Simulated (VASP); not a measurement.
# CaPd5 (P6/mmm) in VASP: single point with r2SCAN

Aim: the single point of CaPd5 with r2SCAN.

All numbers are computed with VASP 6.6.1; they aren't measurements. Logs are shortened: lines on timing, memory, paths and dates and some standing lists are left out, and cuts for length are marked.

## 1. The cell of the first run

It takes space group P6/mmm (No. 191, hexagonal). The conventional cell has a = 5.240 Å, b = 5.240 Å, c = 4.387 Å, α = 90.00°, β = 90.00°, γ = 120.00°. Within 4.0 Å of Ca (site symmetry 6/mmm) lie 18 Pd at 3.03 to 3.42 Å. Pd (site symmetry mmm) has 8 Pd at 2.62 to 2.66 Å and 4 Ca at 3.42 Å within 3.5 Å. Pd (site symmetry -6m2) has 9 Pd at 2.66 to 3.03 Å and 3 Ca at 3.03 Å within 3.5 Å.

## 2. Single point, r2SCAN

POSCAR

```
CaPd5
1.0
    5.2398924596      0.0000000000      0.0000000000
   -2.6199462298      4.5378799831      0.0000000000
    0.0000000000      0.0000000000      4.3865802893
Ca Pd
1 5
Direct
    0.0000000000      0.0000000000      0.0000000000
    0.5000000000      0.0000000000      0.5000000000
    0.5000000000      0.5000000000      0.5000000000
    0.0000000000      0.5000000000      0.5000000000
    0.3333333333      0.6666666667      0.0000000000
    0.6666666667      0.3333333333      0.0000000000
```

INCAR.step1

```
  PREC = Accurate
  ENCUT = 520
  ISMEAR = 0
  SIGMA = 0.1
  LREAL = F
  LASPH = T
  NELM = 100
  NBANDS = 39
  GGA = PE
  ALGO = Normal
  EDIFF = 1E-4
  LWAVE = T
  LCHARG = F
```

INCAR.step2

```
  PREC = Accurate
  ENCUT = 520
  EDIFF = 1E-7
  ISMEAR = 0
  SIGMA = 0.1
  LREAL = F
  LASPH = T
  NELM = 100
  ALGO = Normal
  ISIF = 2
  LWAVE = F
  LCHARG = T
  METAGGA = R2SCAN
  LMIXTAU = T
  LELF = T
  LVHAR = T
  NBANDS = 39
  ISTART = 1
```

KPOINTS

```
regular mesh
0
Gamma
  12 12 8
```

Potentials or basis: VASP PAW PBE potentials, release 64 (Ca_sv, Pd).

On the command line:

```bash
cat potpaw_PBE.64/Ca_sv/POTCAR potpaw_PBE.64/Pd/POTCAR > POTCAR
cp INCAR.step1 INCAR
mpirun -np 1 vasp_std > vasp.out
cp INCAR.step2 INCAR
mpirun -np 1 vasp_std > vasp.out
```

OUTCAR:

```text
PREC = Accurate
   ENCUT = 520
   EDIFF = 1E-7
   ISMEAR = 0
   LREAL = F
   LASPH = T
   NELM = 100
   ISIF = 2
   METAGGA = R2SCAN
   ISTART = 1

 ion  position               nearest neighbor table
   1  0.000  0.000  0.000-   5 3.03   6 3.03   5 3.03   6 3.03   6 3.03   5 3.03
   2  0.500  0.000  0.500-   3 2.62   4 2.62   3 2.62   4 2.62   5 2.66   6 2.66   5 2.66   6 2.66

   3  0.500  0.500  0.500-   2 2.62   2 2.62   4 2.62   4 2.62   5 2.66   6 2.66   5 2.66   6 2.66

   4  0.000  0.500  0.500-   2 2.62   2 2.62   3 2.62   3 2.62   5 2.66   6 2.66   5 2.66   6 2.66

   5  0.333  0.667  0.000-   2 2.66   2 2.66   4 2.66   4 2.66   3 2.66   3 2.66   6 3.03   1 3.03
                             6 3.03   1 3.03   1 3.03   6 3.03
   6  0.667  0.333  0.000-   2 2.66   2 2.66   4 2.66   4 2.66   3 2.66   3 2.66   5 3.03   1 3.03
                             5 3.03   1 3.03   1 3.03   5 3.03

  LATTYP: Found a hexagonal cell.
 ALAT       =     5.2398924596
 C/A-ratio  =     0.8371508238

  Lattice vectors:

 A1 = (   5.2398924596,   0.0000000000,   0.0000000000)
 A2 = (  -2.6199462298,   4.5378799831,   0.0000000000)
 A3 = (   0.0000000000,   0.0000000000,   4.3865802893)

Analysis of symmetry for initial positions (statically):
=====================================================================
 Subroutine PRICEL returns:
 Original cell was already a primitive cell.

 Routine SETGRP: Setting up the symmetry group for a
 hexagonal supercell.

 Subroutine GETGRP returns: Found 24 space group operations
 (whereof 24 operations were pure point group operations)
 out of a pool of 24 trial point group operations.

The static configuration has the point symmetry D_6h.

Analysis of symmetry for dynamics (positions and initial velocities):
=====================================================================
 Subroutine PRICEL returns:
 Original cell was already a primitive cell.

 Routine SETGRP: Setting up the symmetry group for a
 hexagonal supercell.

 Subroutine GETGRP returns: Found 24 space group operations
 (whereof 24 operations were pure point group operations)
 out of a pool of 24 trial point group operations.

The dynamic configuration has the point symmetry D_6h.

 Subroutine INISYM returns: Found 24 space group operations
 (whereof 24 operations are pure point group operations),
 and found     1 'primitive' translations

----------------------------------------------------------------------------------------

                                     Primitive cell

  volume of cell :     104.3041

  direct lattice vectors                    reciprocal lattice vectors
     5.239892460  0.000000000  0.000000000     0.190843611  0.110183610  0.000000000
    -2.619946230  4.537879983  0.000000000     0.000000000  0.220367221  0.000000000
     0.000000000  0.000000000  4.386580289     0.000000000  0.000000000  0.227968015

  length of vectors
     5.239892460  5.239892460  4.386580289     0.220367221  0.220367221  0.227968015

  position of ions in fractional coordinates (direct lattice)
     0.000000000  0.000000000  0.000000000
     0.500000000  0.000000000  0.500000000
     0.500000000  0.500000000  0.500000000
     0.000000000  0.500000000  0.500000000
     0.333333333  0.666666667  0.000000000
     0.666666667  0.333333333  0.000000000

  ion indices of the primitive-cell ions
   primitive index   ion index
                 1           1
                 2           2
                 3           3
                 4           4
                 5           5
                 6           6

----------------------------------------------------------------------------------------

 KPOINTS: regular mesh

Automatic generation of k-mesh.
 Grid dimensions read from file:
 generate k-points for:   12   12    8

 Generating k-lattice:

  Cartesian coordinates                     Fractional coordinates (reciprocal lattice)
     0.015903634  0.009181968  0.000000000     0.083333333  0.000000000  0.000000000
     0.000000000  0.018363935  0.000000000     0.000000000  0.083333333  0.000000000
     0.000000000  0.000000000  0.028496002     0.000000000  0.000000000  0.125000000

  Length of vectors
     0.018363935  0.018363935  0.028496002

  Shift w.r.t. Gamma in fractional coordinates (k-lattice)
     0.000000000  0.000000000  0.000000000

 Subroutine IBZKPT returns following result:
 ===========================================

 Found     95 irreducible k-points:

 Following reciprocal coordinates:
            Coordinates               Weight
  0.000000  0.000000  0.000000      1.000000
  0.083333  0.000000  0.000000      6.000000
  0.166667  0.000000  0.000000      6.000000
  0.250000 -0.000000  0.000000      6.000000
  0.333333  0.000000  0.000000      6.000000
  0.416667 -0.000000  0.000000      6.000000
[... 16 lines left out ...]
  0.250000 -0.000000  0.125000     12.000000
  0.333333  0.000000  0.125000     12.000000
 [... further k-points ...]
   k-points           NKPTS =     95   k-points in BZ     NKDIM =     95   number of bands    NBANDS=     39
   number of dos      NEDOS =    301   number of ions     NIONS =      6
   total plane-waves  NPLWV =  57600
   dimension x,y,z NGX =    40 NGY =   40 NGZ =   36
   dimension x,y,z NGXF=    80 NGYF=   80 NGZF=   72
   ions per type =               1   5
   NGX,Y,Z   is equivalent  to a cutoff of  12.69, 12.69, 13.64 a.u.
   NGXF,Y,Z  is equivalent  to a cutoff of  25.38, 25.38, 27.29 a.u.
 SYSTEM =  unknown system
   PREC   = accura    normal or accurate (medium, high low for compatibility)
   ISTART =      1    job   : 0-new  1-cont  2-samecut
   ICHARG =      0    charge: 1-file 2-atom 10-const
   ISPIN  =      1    spin polarized calculation?
   LNONCOLLINEAR =      F non collinear calculations
   LSORBIT =      F    spin-orbit coupling
   LASPH  =      T    aspherical Exc in radial PAW
   ENCUT  =  520.0 eV  38.22 Ry    6.18 a.u.   9.74  9.74  8.16*2*pi/ulx,y,z
   NELM   =    100;   NELMIN=  2; NELMDL=  0     # of ELM steps
   EDIFF  = 0.1E-06   stopping-criterion for ELM
   LREAL  =      F    real-space projection
   EDIFFG = 0.1E-05   stopping-criterion for IOM
   NSW    =      0    number of steps for IOM
   IBRION =     -1    ionic relax: 0-MD 1-quasi-New 2-CG
   NFREE  =      0    steps in history (QN), initial steepest desc. (CG)
   ISIF   =      2    stress and relaxation
   ISYM   =      2    0-nonsym 1-usesym 2-fastsym
   POTIM  = 0.5000    time-step for ionic-motion
   TEBEG  =    0.0;   TEEND  =   0.0 temperature during run
   PSTRESS=    0.0 pullay stress
   NELECT =      60.0000    total number of electrons
   NUPDOWN=      -1.0000    fix difference up-down
   EMIN   =  10.00;   EMAX   =-10.00  energy-range for DOS
   EFERMI =   0.00;   METHOD = LEGACY
   ISMEAR =     0;   SIGMA  =   0.10  broadening in eV -4-tet -1-fermi 0-gaus
   EFERMI_NEDOS =   21; number of points for ismear=-14 and -15
   IALGO  =     38    algorithm
   IMIX   =      4    mixing-type and parameters
     AMIX     =   0.40;   BMIX     =  1.00
     AMIX_MAG =   1.60;   BMIX_MAG =  1.00
  volume/ion in A,a.u.               =      17.38       117.31
  Fermi-wavevector in a.u.,A,eV,Ry     =   1.361522  2.572904 25.221705  1.853743
  Thomas-Fermi vector in A             =   2.488091
   LORBIT       =      0    0 simple, 1 ext, 2 COOP (PROOUT), +10 PAW based schemes
   METAGGA = R2SCAN    functional components
   LHFCALC =     F    Hartree Fock is set to
   AEXX    =    0.0000 exact exchange contribution
   IVDW    =     0    specifies the selected vdW correction
   LEPSILON=     F    determine dielectric tensor
   LRPA    =     F    only Hartree local field effects (RPA)
 non-spin polarized calculation
 Gauss-broadening in eV      SIGMA  =   0.10
  energy-cutoff  :      520.00
  volume of cell :      104.30
 maximum number of plane-waves:      2826
 NGX is ok and might be reduce to    40
   NGX = 19   NGY = 19   NGZ = 17

 number of electron      59.9999998 magnetization

 Free energy of the ion-electron system (eV)
  ---------------------------------------------------
  ext. energy  EPLUGINS =         0.00000000
  ---------------------------------------------------
  free energy    TOTEN  =      -124.01887442 eV

  energy without entropy =     -123.99025608  energy(sigma->0) =     -124.00456525

 E-fermi :   7.5757     XC(G=0): -12.6644

 val. band max:        7.5726294443   @ k =   0.0833   0.0833   0.3750
 cond. band min:       7.5831710148   @ k =   0.1667   0.1667   0.5000
 fundamental gap:      0.0105415704
 Fermi energy:         7.5756530787

 k-point     1 :       0.0000    0.0000    0.0000
  band No.  band energies     occupation
      1     -34.6021      2.00000
      2     -14.7668      2.00000
      3     -14.7455      2.00000
      4     -14.7454      2.00000
      5       0.5302      2.00000
      6       1.9063      2.00000
[... 31 lines left out ...]
     38      12.8471      0.00000
     39      12.8471      0.00000

 k-point     2 :       0.0833    0.0000    0.0000
  band No.  band energies     occupation
      1     -34.6020      2.00000
      2     -14.7669      2.00000
      3     -14.7460      2.00000
      4     -14.7454      2.00000
      5       0.5864      2.00000
      6       1.9536      2.00000
[... 31 lines left out ...]
     38      12.8363      0.00000
     39      12.9107      0.00000

 k-point     3 :       0.1667    0.0000    0.0000
  band No.  band energies     occupation
      1     -34.6019      2.00000
      2     -14.7671      2.00000
      3     -14.7474      2.00000
      4     -14.7453      2.00000
      5       0.7496      2.00000
      6       2.0910      2.00000
[... 31 lines left out ...]
     38      12.8069      0.00000
     39      13.1077      0.00000

 k-point     4 :       0.2500   -0.0000    0.0000
  band No.  band energies     occupation
      1     -34.6018      2.00000
      2     -14.7674      2.00000
      3     -14.7493      2.00000
      4     -14.7451      2.00000
      5       1.0027      2.00000
      6       2.3040      2.00000
[... 31 lines left out ...]
     38      13.2290      0.00000
     39      13.4495      0.00000
[... 754 lines left out ...]
     38      13.1337      0.00000
     39      13.1500      0.00000

 k-point    23 :       0.2500   -0.0000    0.1250
  band No.  band energies     occupation
      1     -34.6017      2.00000
      2     -14.7708      2.00000
      3     -14.7490      2.00000
      4     -14.7449      2.00000
      5       1.1236      2.00000
      6       2.4025      2.00000
[... 31 lines left out ...]
     38      13.0159      0.00000
     39      13.3328      0.00000

 k-point    24 :       0.3333    0.0000    0.1250
  band No.  band energies     occupation
      1     -34.6016      2.00000
      2     -14.7710      2.00000
      3     -14.7507      2.00000
      4     -14.7447      2.00000
      5       1.4166      2.00000
      6       2.6290      2.00000
[... 31 lines left out ...]
     38      13.2351      0.00000
     39      13.7593      0.00000

 [... further k-points ...]

------------------------ aborting loop because EDIFF is reached ----------------------------------------

  FORCE on cell =-STRESS in cart. coord.  units (eV):
  Direction    XX          YY          ZZ          XY          YZ          ZX
  --------------------------------------------------------------------------------------
  -------------------------------------------------------------------------------------
  Total        3.0106985      3.0106985      2.9425653      0.0000000     -0.0000000      0.0000000
  in kB       46.2462354     46.2462354     45.1996664      0.0000000     -0.0000000      0.0000000
  external PRESSURE =      45.8973791 kB  Pullay stress =       0.0000000 kB

 VOLUME and BASIS-vectors are now :
 -----------------------------------------------------------------------------
  energy-cutoff  :      520.00
  volume of cell :      104.30
      direct lattice vectors                 reciprocal lattice vectors
     5.239892460  0.000000000  0.000000000     0.190843611  0.110183610  0.000000000
    -2.619946230  4.537879983  0.000000000     0.000000000  0.220367221  0.000000000
     0.000000000  0.000000000  4.386580289     0.000000000  0.000000000  0.227968015

 POSITION                                       TOTAL-FORCE (eV/Angst)
 -----------------------------------------------------------------------------------
      0.00000      0.00000      0.00000        -0.000000      0.000000     -0.000000
      2.61995      0.00000      2.19329        -0.000000      0.000000     -0.000000
      1.30997      2.26894      2.19329        -0.000000      0.000000     -0.000000
     -1.30997      2.26894      2.19329        -0.000000      0.000000     -0.000000
     -0.00000      3.02525      0.00000        -0.000000      0.000000      0.000000
      2.61995      1.51263      0.00000         0.000000     -0.000000     -0.000000
 -----------------------------------------------------------------------------------
    total drift:                               -0.000000     -0.000000     -0.000000

  FREE ENERGIE OF THE ION-ELECTRON SYSTEM (eV)
  ---------------------------------------------------
  free  energy   TOTEN  =      -124.0188744192 eV

  energy  without entropy=     -123.9902560809  energy(sigma->0) =     -124.00456525
```

Wall time 22 min (1 thread of Intel Xeon 8259CL, shared host); peak memory 0.46 GiB.

What came out:

```yaml
Free_energy: -124.0189 eV
Pressure: 4.6 GPa
Band_gap_on_the_k_mesh: zero (bands 30 and 31 overlap by 1.00 eV)
```

Caveat: the cell stands under pressure; the PAW data sets were made with another functional, which shifts forces and pressure a little.
